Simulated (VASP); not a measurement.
# Mg2Ge (Fm-3m) in VASP: further runs

Aim: see how the results for Mg2Ge move with the level of theory and the settings. Levels: PBE, r2SCAN. Tasks: single point.

Program: VASP 6.6.1. These are calculated values, not measurements. Logs are shortened: lines on timing, memory, paths and dates and some standing lists are left out, and cuts for length are marked.

## (1) The cell of the first run

Symmetry: Fm-3m, No. 225, cubic system. Conventional cell: a = 6.248 Å, b = 6.248 Å, c = 6.248 Å, α = 90.00°, β = 90.00°, γ = 90.00°. Within 3.6 Å of Ge (site symmetry m-3m) lie 8 Mg at 2.71 Å. Mg (site symmetry -43m) has 4 Ge at 2.71 Å and 6 Mg at 3.12 Å within 3.6 Å.

## (2) Single point, PBE

INCAR

```
PREC = Accurate
ENCUT = 600
EDIFF = 1E-6
ISMEAR = -1
SIGMA = 0.05
LREAL = F
LASPH = T
NELM = 120
ALGO = Normal
ISIF = 2
LWAVE = F
LCHARG = F
GGA = PE
NBANDS = 16
GGA_COMPAT = F
```

KPOINTS

```
regular mesh
0
Gamma
  8 8 8
```

POSCAR

```
Mg2Ge
1.0
    0.0000000000      3.1239001007      3.1239001007
    3.1239001007      0.0000000000      3.1239001007
    3.1239001007      3.1239001007      0.0000000000
Ge Mg
1 2
Direct
    0.0000000000      0.0000000000      0.0000000000
    0.7500000000      0.7500000000      0.7500000000
    0.2500000000      0.2500000000      0.2500000000
```

Potentials or basis: VASP PAW PBE potentials, release 64 (Ge_d, Mg).

The run is started by

```sh
> cat potpaw_PBE.64/Ge_d/POTCAR potpaw_PBE.64/Mg/POTCAR > POTCAR
> mpirun -np 1 vasp_std > vasp.out
```

OUTCAR:

```text
PREC = Accurate
   ENCUT = 600
   EDIFF = 1E-6
   ISMEAR = -1
   LREAL = F
   LASPH = T
   NELM = 120
   ISIF = 2
   GGA = PE

 ion  position               nearest neighbor table
   1  0.000  0.000  0.000-   2 2.71   3 2.71   2 2.71   2 2.71   3 2.71   2 2.71   3 2.71   3 2.71

   2  0.750  0.750  0.750-   1 2.71   1 2.71   1 2.71   1 2.71   3 3.12   3 3.12   3 3.12   3 3.12
                             3 3.12   3 3.12
   3  0.250  0.250  0.250-   1 2.71   1 2.71   1 2.71   1 2.71   2 3.12   2 3.12   2 3.12   2 3.12
                             2 3.12   2 3.12

  LATTYP: Found a face centered cubic cell.
 ALAT       =     6.2478002014

  Lattice vectors:

 A1 = (   0.0000000000,   3.1239001007,   3.1239001007)
 A2 = (   3.1239001007,   0.0000000000,   3.1239001007)
 A3 = (   3.1239001007,   3.1239001007,   0.0000000000)

Analysis of symmetry for initial positions (statically):
=====================================================================
 Subroutine PRICEL returns:
 Original cell was already a primitive cell.

 Routine SETGRP: Setting up the symmetry group for a
 face centered cubic supercell.

 Subroutine GETGRP returns: Found 48 space group operations
[... 9 lines left out ...]

 Routine SETGRP: Setting up the symmetry group for a
 face centered cubic supercell.

 Subroutine GETGRP returns: Found 48 space group operations
[... 11 lines left out ...]
                                     Primitive cell

  volume of cell :      60.9707

  direct lattice vectors                    reciprocal lattice vectors
     0.000000000  3.123900101  3.123900101    -0.160056335  0.160056335  0.160056335
     3.123900101  0.000000000  3.123900101     0.160056335 -0.160056335  0.160056335
     3.123900101  3.123900101  0.000000000     0.160056335  0.160056335 -0.160056335

  length of vectors
     4.417861890  4.417861890  4.417861890     0.277225704  0.277225704  0.277225704

  position of ions in fractional coordinates (direct lattice)
     0.000000000  0.000000000  0.000000000
     0.750000000  0.750000000  0.750000000
     0.250000000  0.250000000  0.250000000

  ion indices of the primitive-cell ions
   primitive index   ion index
                 1           1
                 2           2
                 3           3

----------------------------------------------------------------------------------------

 KPOINTS: regular mesh

Automatic generation of k-mesh.
 Grid dimensions read from file:
 generate k-points for:    8    8    8

 Generating k-lattice:

  Cartesian coordinates                     Fractional coordinates (reciprocal lattice)
    -0.020007042  0.020007042  0.020007042     0.125000000  0.000000000  0.000000000
     0.020007042 -0.020007042  0.020007042     0.000000000  0.125000000  0.000000000
     0.020007042  0.020007042 -0.020007042     0.000000000  0.000000000  0.125000000

  Length of vectors
     0.034653213  0.034653213  0.034653213

  Shift w.r.t. Gamma in fractional coordinates (k-lattice)
     0.000000000  0.000000000  0.000000000

 Subroutine IBZKPT returns following result:
 ===========================================

 Found     29 irreducible k-points:

 Following reciprocal coordinates:
            Coordinates               Weight
  0.000000  0.000000  0.000000      1.000000
  0.125000  0.000000  0.000000      8.000000
  0.250000  0.000000  0.000000      8.000000
  0.375000  0.000000  0.000000      8.000000
  0.500000  0.000000  0.000000      4.000000
  0.125000  0.125000  0.000000      6.000000
[... 16 lines left out ...]
  0.500000  0.250000  0.125000     48.000000
 -0.375000  0.250000  0.125000     24.000000
 [... further k-points ...]
   k-points           NKPTS =     29   k-points in BZ     NKDIM =     29   number of bands    NBANDS=     16
   number of dos      NEDOS =    301   number of ions     NIONS =      3
   total plane-waves  NPLWV =  46656
   dimension x,y,z NGX =    36 NGY =   36 NGZ =   36
   dimension x,y,z NGXF=    72 NGYF=   72 NGZF=   72
   ions per type =               1   2
   NGX,Y,Z   is equivalent  to a cutoff of  13.55, 13.55, 13.55 a.u.
   NGXF,Y,Z  is equivalent  to a cutoff of  27.09, 27.09, 27.09 a.u.
 SYSTEM =  unknown system
   PREC   = accura    normal or accurate (medium, high low for compatibility)
   ISTART =      0    job   : 0-new  1-cont  2-samecut
   ICHARG =      2    charge: 1-file 2-atom 10-const
   ISPIN  =      1    spin polarized calculation?
   LNONCOLLINEAR =      F non collinear calculations
   LSORBIT =      F    spin-orbit coupling
   LASPH  =      T    aspherical Exc in radial PAW
   ENCUT  =  600.0 eV  44.10 Ry    6.64 a.u.   8.82  8.82  8.82*2*pi/ulx,y,z
   NELM   =    120;   NELMIN=  2; NELMDL= -5     # of ELM steps
   EDIFF  = 0.1E-05   stopping-criterion for ELM
   LREAL  =      F    real-space projection
   EDIFFG = 0.1E-04   stopping-criterion for IOM
   NSW    =      0    number of steps for IOM
   IBRION =     -1    ionic relax: 0-MD 1-quasi-New 2-CG
   NFREE  =      0    steps in history (QN), initial steepest desc. (CG)
   ISIF   =      2    stress and relaxation
   ISYM   =      2    0-nonsym 1-usesym 2-fastsym
   POTIM  = 0.5000    time-step for ionic-motion
   TEBEG  =    0.0;   TEEND  =   0.0 temperature during run
   PSTRESS=    0.0 pullay stress
   NELECT =      18.0000    total number of electrons
   NUPDOWN=      -1.0000    fix difference up-down
   EMIN   =  10.00;   EMAX   =-10.00  energy-range for DOS
   EFERMI =   0.00;   METHOD = LEGACY
   ISMEAR =    -1;   SIGMA  =   0.05  broadening in eV -4-tet -1-fermi 0-gaus
   EFERMI_NEDOS =   21; number of points for ismear=-14 and -15
   IALGO  =     38    algorithm
   IMIX   =      4    mixing-type and parameters
     AMIX     =   0.40;   BMIX     =  1.00
     AMIX_MAG =   1.60;   BMIX_MAG =  1.00
  volume/ion in A,a.u.               =      20.32       137.15
  Fermi-wavevector in a.u.,A,eV,Ry     =   1.090080  2.059953 16.167467  1.188275
  Thomas-Fermi vector in A             =   2.226297
   LORBIT       =      0    0 simple, 1 ext, 2 COOP (PROOUT), +10 PAW based schemes
   GGA     = PE    functional components
   LHFCALC =     F    Hartree Fock is set to
   AEXX    =    0.0000 exact exchange contribution
   IVDW    =     0    specifies the selected vdW correction
   LEPSILON=     F    determine dielectric tensor
   LRPA    =     F    only Hartree local field effects (RPA)
 non-spin polarized calculation
  energy-cutoff  :      600.00
  volume of cell :       60.97
 maximum number of plane-waves:      2085
   NGX = 17   NGY = 17   NGZ = 17

 number of electron      17.9999989 magnetization

 Free energy of the ion-electron system (eV)
  ---------------------------------------------------
  ext. energy  EPLUGINS =         0.00000000
  ---------------------------------------------------
  free energy    TOTEN  =        -8.28939111 eV

  energy without entropy =       -8.28820322  energy(sigma->0) =       -8.28879717

 E-fermi :   3.9872     XC(G=0):  -9.3246

 val. band max:        3.9249428173   @ k =   0.0000   0.0000   0.0000
 cond. band min:       4.0108571369   @ k =   0.5000   0.5000   0.0000
 fundamental gap:      0.0859143197
 Fermi energy:         3.9871948601

 k-point     1 :       0.0000    0.0000    0.0000
  band No.  band energies     occupation
      1     -19.7453      2.00000
      2     -19.7453      2.00000
      3     -19.7453      2.00000
      4     -19.7240      2.00000
      5     -19.7240      2.00000
      6      -6.1065      2.00000
[... 8 lines left out ...]
     15      10.1574      0.00000
     16      10.6980      0.00000

 k-point     2 :       0.1250    0.0000    0.0000
  band No.  band energies     occupation
      1     -19.7452      2.00000
      2     -19.7450      2.00000
      3     -19.7450      2.00000
      4     -19.7240      2.00000
      5     -19.7240      2.00000
      6      -5.9675      2.00000
[... 8 lines left out ...]
     15       9.3565      0.00000
     16      10.7578      0.00000

 k-point     3 :       0.2500    0.0000    0.0000
  band No.  band energies     occupation
      1     -19.7451      2.00000
      2     -19.7445      2.00000
      3     -19.7445      2.00000
      4     -19.7239      2.00000
      5     -19.7239      2.00000
      6      -5.5768      2.00000
[... 8 lines left out ...]
     15       9.3551      0.00000
     16      10.1829      0.00000

 k-point     4 :       0.3750    0.0000    0.0000
  band No.  band energies     occupation
      1     -19.7450      2.00000
      2     -19.7440      2.00000
      3     -19.7440      2.00000
      4     -19.7238      2.00000
      5     -19.7238      2.00000
      6      -5.0537      2.00000
[... 8 lines left out ...]
     15      10.7005      0.00000
     16      11.4688      0.00000

 k-point     5 :       0.5000    0.0000    0.0000
  band No.  band energies     occupation
      1     -19.7450      2.00000
      2     -19.7438      2.00000
      3     -19.7438      2.00000
      4     -19.7237      2.00000
      5     -19.7237      2.00000
      6      -4.7595      2.00000
[... 8 lines left out ...]
     15      12.3174      0.00000
     16      12.9124      0.00000

 k-point     6 :       0.1250    0.1250    0.0000
  band No.  band energies     occupation
      1     -19.7455      2.00000
      2     -19.7448      2.00000
      3     -19.7448      2.00000
      4     -19.7241      2.00000
      5     -19.7238      2.00000
      6      -5.9210      2.00000
[... 8 lines left out ...]
     15      10.3819      0.00000
     16      11.6321      0.00000
[... 267 lines left out ...]
 k-point    21 :       0.5000    0.5000    0.0000
  band No.  band energies     occupation
      1     -19.7468      2.00000
      2     -19.7423      2.00000
      3     -19.7423      2.00000
      4     -19.7250      2.00000
      5     -19.7225      2.00000
      6      -4.2553      2.00000
[... 8 lines left out ...]
     15      13.6257      0.00000
     16      13.7566      0.00000

 k-point    22 :       0.3750    0.2500    0.1250
  band No.  band energies     occupation
      1     -19.7455      2.00000
      2     -19.7439      2.00000
      3     -19.7438      2.00000
      4     -19.7243      2.00000
      5     -19.7234      2.00000
      6      -5.2485      2.00000
[... 8 lines left out ...]
     15      12.0098      0.00000
     16      12.4920      0.00000

 k-point    23 :       0.5000    0.2500    0.1250
  band No.  band energies     occupation
      1     -19.7451      2.00000
      2     -19.7439      2.00000
      3     -19.7434      2.00000
      4     -19.7242      2.00000
      5     -19.7234      2.00000
      6      -4.7747      2.00000
[... 8 lines left out ...]
     15      11.8796      0.00000
     16      12.5294      0.00000

 k-point    24 :      -0.3750    0.2500    0.1250
  band No.  band energies     occupation
      1     -19.7447      2.00000
      2     -19.7442      2.00000
      3     -19.7431      2.00000
      4     -19.7240      2.00000
      5     -19.7234      2.00000
      6      -4.5191      2.00000
[... 8 lines left out ...]
     15      11.6523      0.00000
     16      13.0473      0.00000

 [... further k-points ...]

------------------------ aborting loop because EDIFF is reached ----------------------------------------

  FORCE on cell =-STRESS in cart. coord.  units (eV):
  Direction    XX          YY          ZZ          XY          YZ          ZX
  --------------------------------------------------------------------------------------
  -------------------------------------------------------------------------------------
  Total        1.7833998      1.7833998      1.7833998      0.0000000     -0.0000000      0.0000000
  in kB       46.8638417     46.8638417     46.8638417      0.0000000     -0.0000000      0.0000000
  external PRESSURE =      46.8638417 kB  Pullay stress =       0.0000000 kB

 VOLUME and BASIS-vectors are now :
 -----------------------------------------------------------------------------
  energy-cutoff  :      600.00
  volume of cell :       60.97
      direct lattice vectors                 reciprocal lattice vectors
     0.000000000  3.123900101  3.123900101    -0.160056335  0.160056335  0.160056335
     3.123900101  0.000000000  3.123900101     0.160056335 -0.160056335  0.160056335
     3.123900101  3.123900101  0.000000000     0.160056335  0.160056335 -0.160056335

 POSITION                                       TOTAL-FORCE (eV/Angst)
 -----------------------------------------------------------------------------------
      0.00000      0.00000      0.00000         0.000000     -0.000000     -0.000000
      4.68585      4.68585      4.68585        -0.000000     -0.000000     -0.000000
      1.56195      1.56195      1.56195         0.000000      0.000000      0.000000
 -----------------------------------------------------------------------------------
    total drift:                               -0.000000      0.000000     -0.000000

  FREE ENERGIE OF THE ION-ELECTRON SYSTEM (eV)
  ---------------------------------------------------
  free  energy   TOTEN  =        -8.2893911126 eV

  energy  without entropy=       -8.2882032193  energy(sigma->0) =       -8.28879717
```

Run time: 64 s. Hardware: 1 thread of AMD EPYC 7R43 (Zen 3), shared host; peak memory 0.18 GiB.

Results:

| Item | Value |
| --- | --- |
| Free energy | -8.2894 eV |
| Pressure | 4.7 GPa |
| Band gap on the k mesh | 0.09 eV, indirect (least direct gap 1.41 eV) |

A k mesh can miss the band edges.

## (3) Single point, PBE

This run uses another cell than the first one, of 22.27 Å³/atom, 1.096 times its volume.

INCAR

```
PREC = Accurate
ENCUT = 600
EDIFF = 1E-6
ISMEAR = -1
SIGMA = 0.05
LREAL = False
LASPH = True
NELM = 120
ALGO = Normal
ISIF = 2
LWAVE = False
LCHARG = False
GGA = PE
NBANDS = 16
GGA_COMPAT = False
```

KPOINTS

```
Automatic mesh
0
Gamma
  8 8 8
```

POSCAR

```
Mg2Ge
1.0
    0.0000000000      3.2205763110      3.2205763110
    3.2205763110      0.0000000000      3.2205763110
    3.2205763110      3.2205763110      0.0000000000
Ge Mg
1 2
Direct
    0.0000000000      0.0000000000      0.0000000000
    0.7500000000      0.7500000000      0.7500000000
    0.2500000000      0.2500000000      0.2500000000
```

Potentials or basis: VASP PAW PBE potentials, release 64 (Ge_d, Mg).

The run is started by

```sh
> cat potpaw_PBE.64/Ge_d/POTCAR potpaw_PBE.64/Mg/POTCAR > POTCAR
> mpirun -np 1 vasp_std > vasp.out
```

Wall time 49 s (1 thread of AMD EPYC 7R43 (Zen 3), shared host); peak memory 0.18 GiB.

The run converged. Its results:

| Item | Value |
| --- | --- |
| Free energy | -8.3568 eV |
| Pressure | -0.6 GPa |
| Band gap on the k mesh | 0.17 eV, indirect (least direct gap 0.89 eV) |

Levels at points of the mesh, in eV from the valence-band top:
```csv
k point,band 5,band 6,band 7,band 8,band 9,band 10,band 11,band 12,band 13,band 14
"(0.00, 0.00, 0.00)",-23.69,-9.63,0.00,0.00,0.00,0.89,2.77,2.77,2.77,5.89
"(0.50, 0.00, 0.00)",-23.69,-8.45,-4.76,-0.73,-0.73,0.89,2.73,2.73,4.77,7.91
"(0.50, 0.50, 0.00)",-23.69,-8.01,-4.46,-1.97,-1.97,0.17,0.49,7.75,7.75,8.74
```

## (4) Single point, r2SCAN

This run uses another cell than the first one, of 21.62 Å³/atom, 1.064 times its volume.

POSCAR

```
Mg2Ge
1.0
    0.0000000000      3.1890000000      3.1890000000
    3.1890000000      0.0000000000      3.1890000000
    3.1890000000      3.1890000000      0.0000000000
Ge Mg
1 2
Direct
    0.0000000000      0.0000000000      0.0000000000
    0.7500000000      0.7500000000      0.7500000000
    0.2500000000      0.2500000000      0.2500000000
```

INCAR.step1

```
PREC = Accurate ; ENCUT = 660
ISMEAR = -1 ; SIGMA = 0.05
LREAL = F ; LASPH = T
NELM = 120 ; NBANDS = 16
GGA = PE ; ALGO = Normal
EDIFF = 1E-5 ; LWAVE = T
LCHARG = F ; GGA_COMPAT = F
```

INCAR.step2

```
PREC = Accurate ; ENCUT = 660
EDIFF = 1E-6 ; ISMEAR = -1
SIGMA = 0.05 ; LREAL = F
LASPH = T ; NELM = 120
ALGO = Normal ; ISIF = 2
LWAVE = F ; LCHARG = T
METAGGA = R2SCAN ; LMIXTAU = T
LELF = T ; LVHAR = T
NBANDS = 16 ; ISTART = 1
GGA_COMPAT = F
```

KPOINTS

```
regular mesh
0
Gamma
  8 8 8
```

The run is started by

```sh
> cat potpaw_PBE.64/Ge_d/POTCAR potpaw_PBE.64/Mg/POTCAR > POTCAR
> cp INCAR.step1 INCAR
> mpirun -np 1 vasp_std > vasp.out
> cp INCAR.step2 INCAR
> mpirun -np 1 vasp_std > vasp.out
```

It took 5.2 min on 1 thread of AMD EPYC 7R43 (Zen 3), shared host; peak memory 0.23 GiB.

It converged, with:

* Free energy: -23.2276 eV
* Pressure: -0.6 GPa
* Band gap on the k mesh: 0.44 eV, indirect (least direct gap 1.62 eV)

Levels at points of the mesh, in eV from the valence-band top:
| k point | band 5 | band 6 | band 7 | band 8 | band 9 | band 10 | band 11 | band 12 | band 13 | band 14 |
| --- | --- | --- | --- | --- | --- | --- | --- | --- | --- | --- |
| (0.00, 0.00, 0.00) | -24.17 | -10.15 | 0.00 | 0.00 | 0.00 | 1.62 | 3.16 | 3.16 | 3.16 | 6.48 |
| (0.50, 0.00, 0.00) | -24.17 | -8.86 | -4.97 | -0.77 | -0.77 | 1.51 | 3.09 | 3.09 | 5.49 | 8.76 |
| (0.50, 0.50, 0.00) | -24.17 | -8.37 | -4.62 | -2.09 | -2.09 | 0.44 | 0.96 | 8.64 | 8.64 | 9.50 |

Caveat: the PAW data sets were made with another functional, which shifts forces and pressure a little. A k mesh can miss the band edges.

## (5) Overview

```csv
level,cell,cutoff (eV),gap on the mesh (eV),pressure (GPa)
PBE,"a = 4.418 Å, angles 60.0°, 3 atoms",600,0.09,4.7
PBE,"a = 4.555 Å, angles 60.0°, 3 atoms",600,0.17,-0.6
r2SCAN,"a = 4.510 Å, angles 60.0°, 3 atoms",660,0.44,-0.6
```

Alike in all rows: task single point; potentials or basis VASP PAW PBE potentials, release 64 (Ge_d, Mg); no spin polarisation; k mesh 8 × 8 × 8; smearing fermi-dirac 0.05 eV.

Caveats: the PAW data sets were made with another functional, which shifts forces and pressure a little (some runs).

Absolute energies hang on the potentials; compare differences alone.
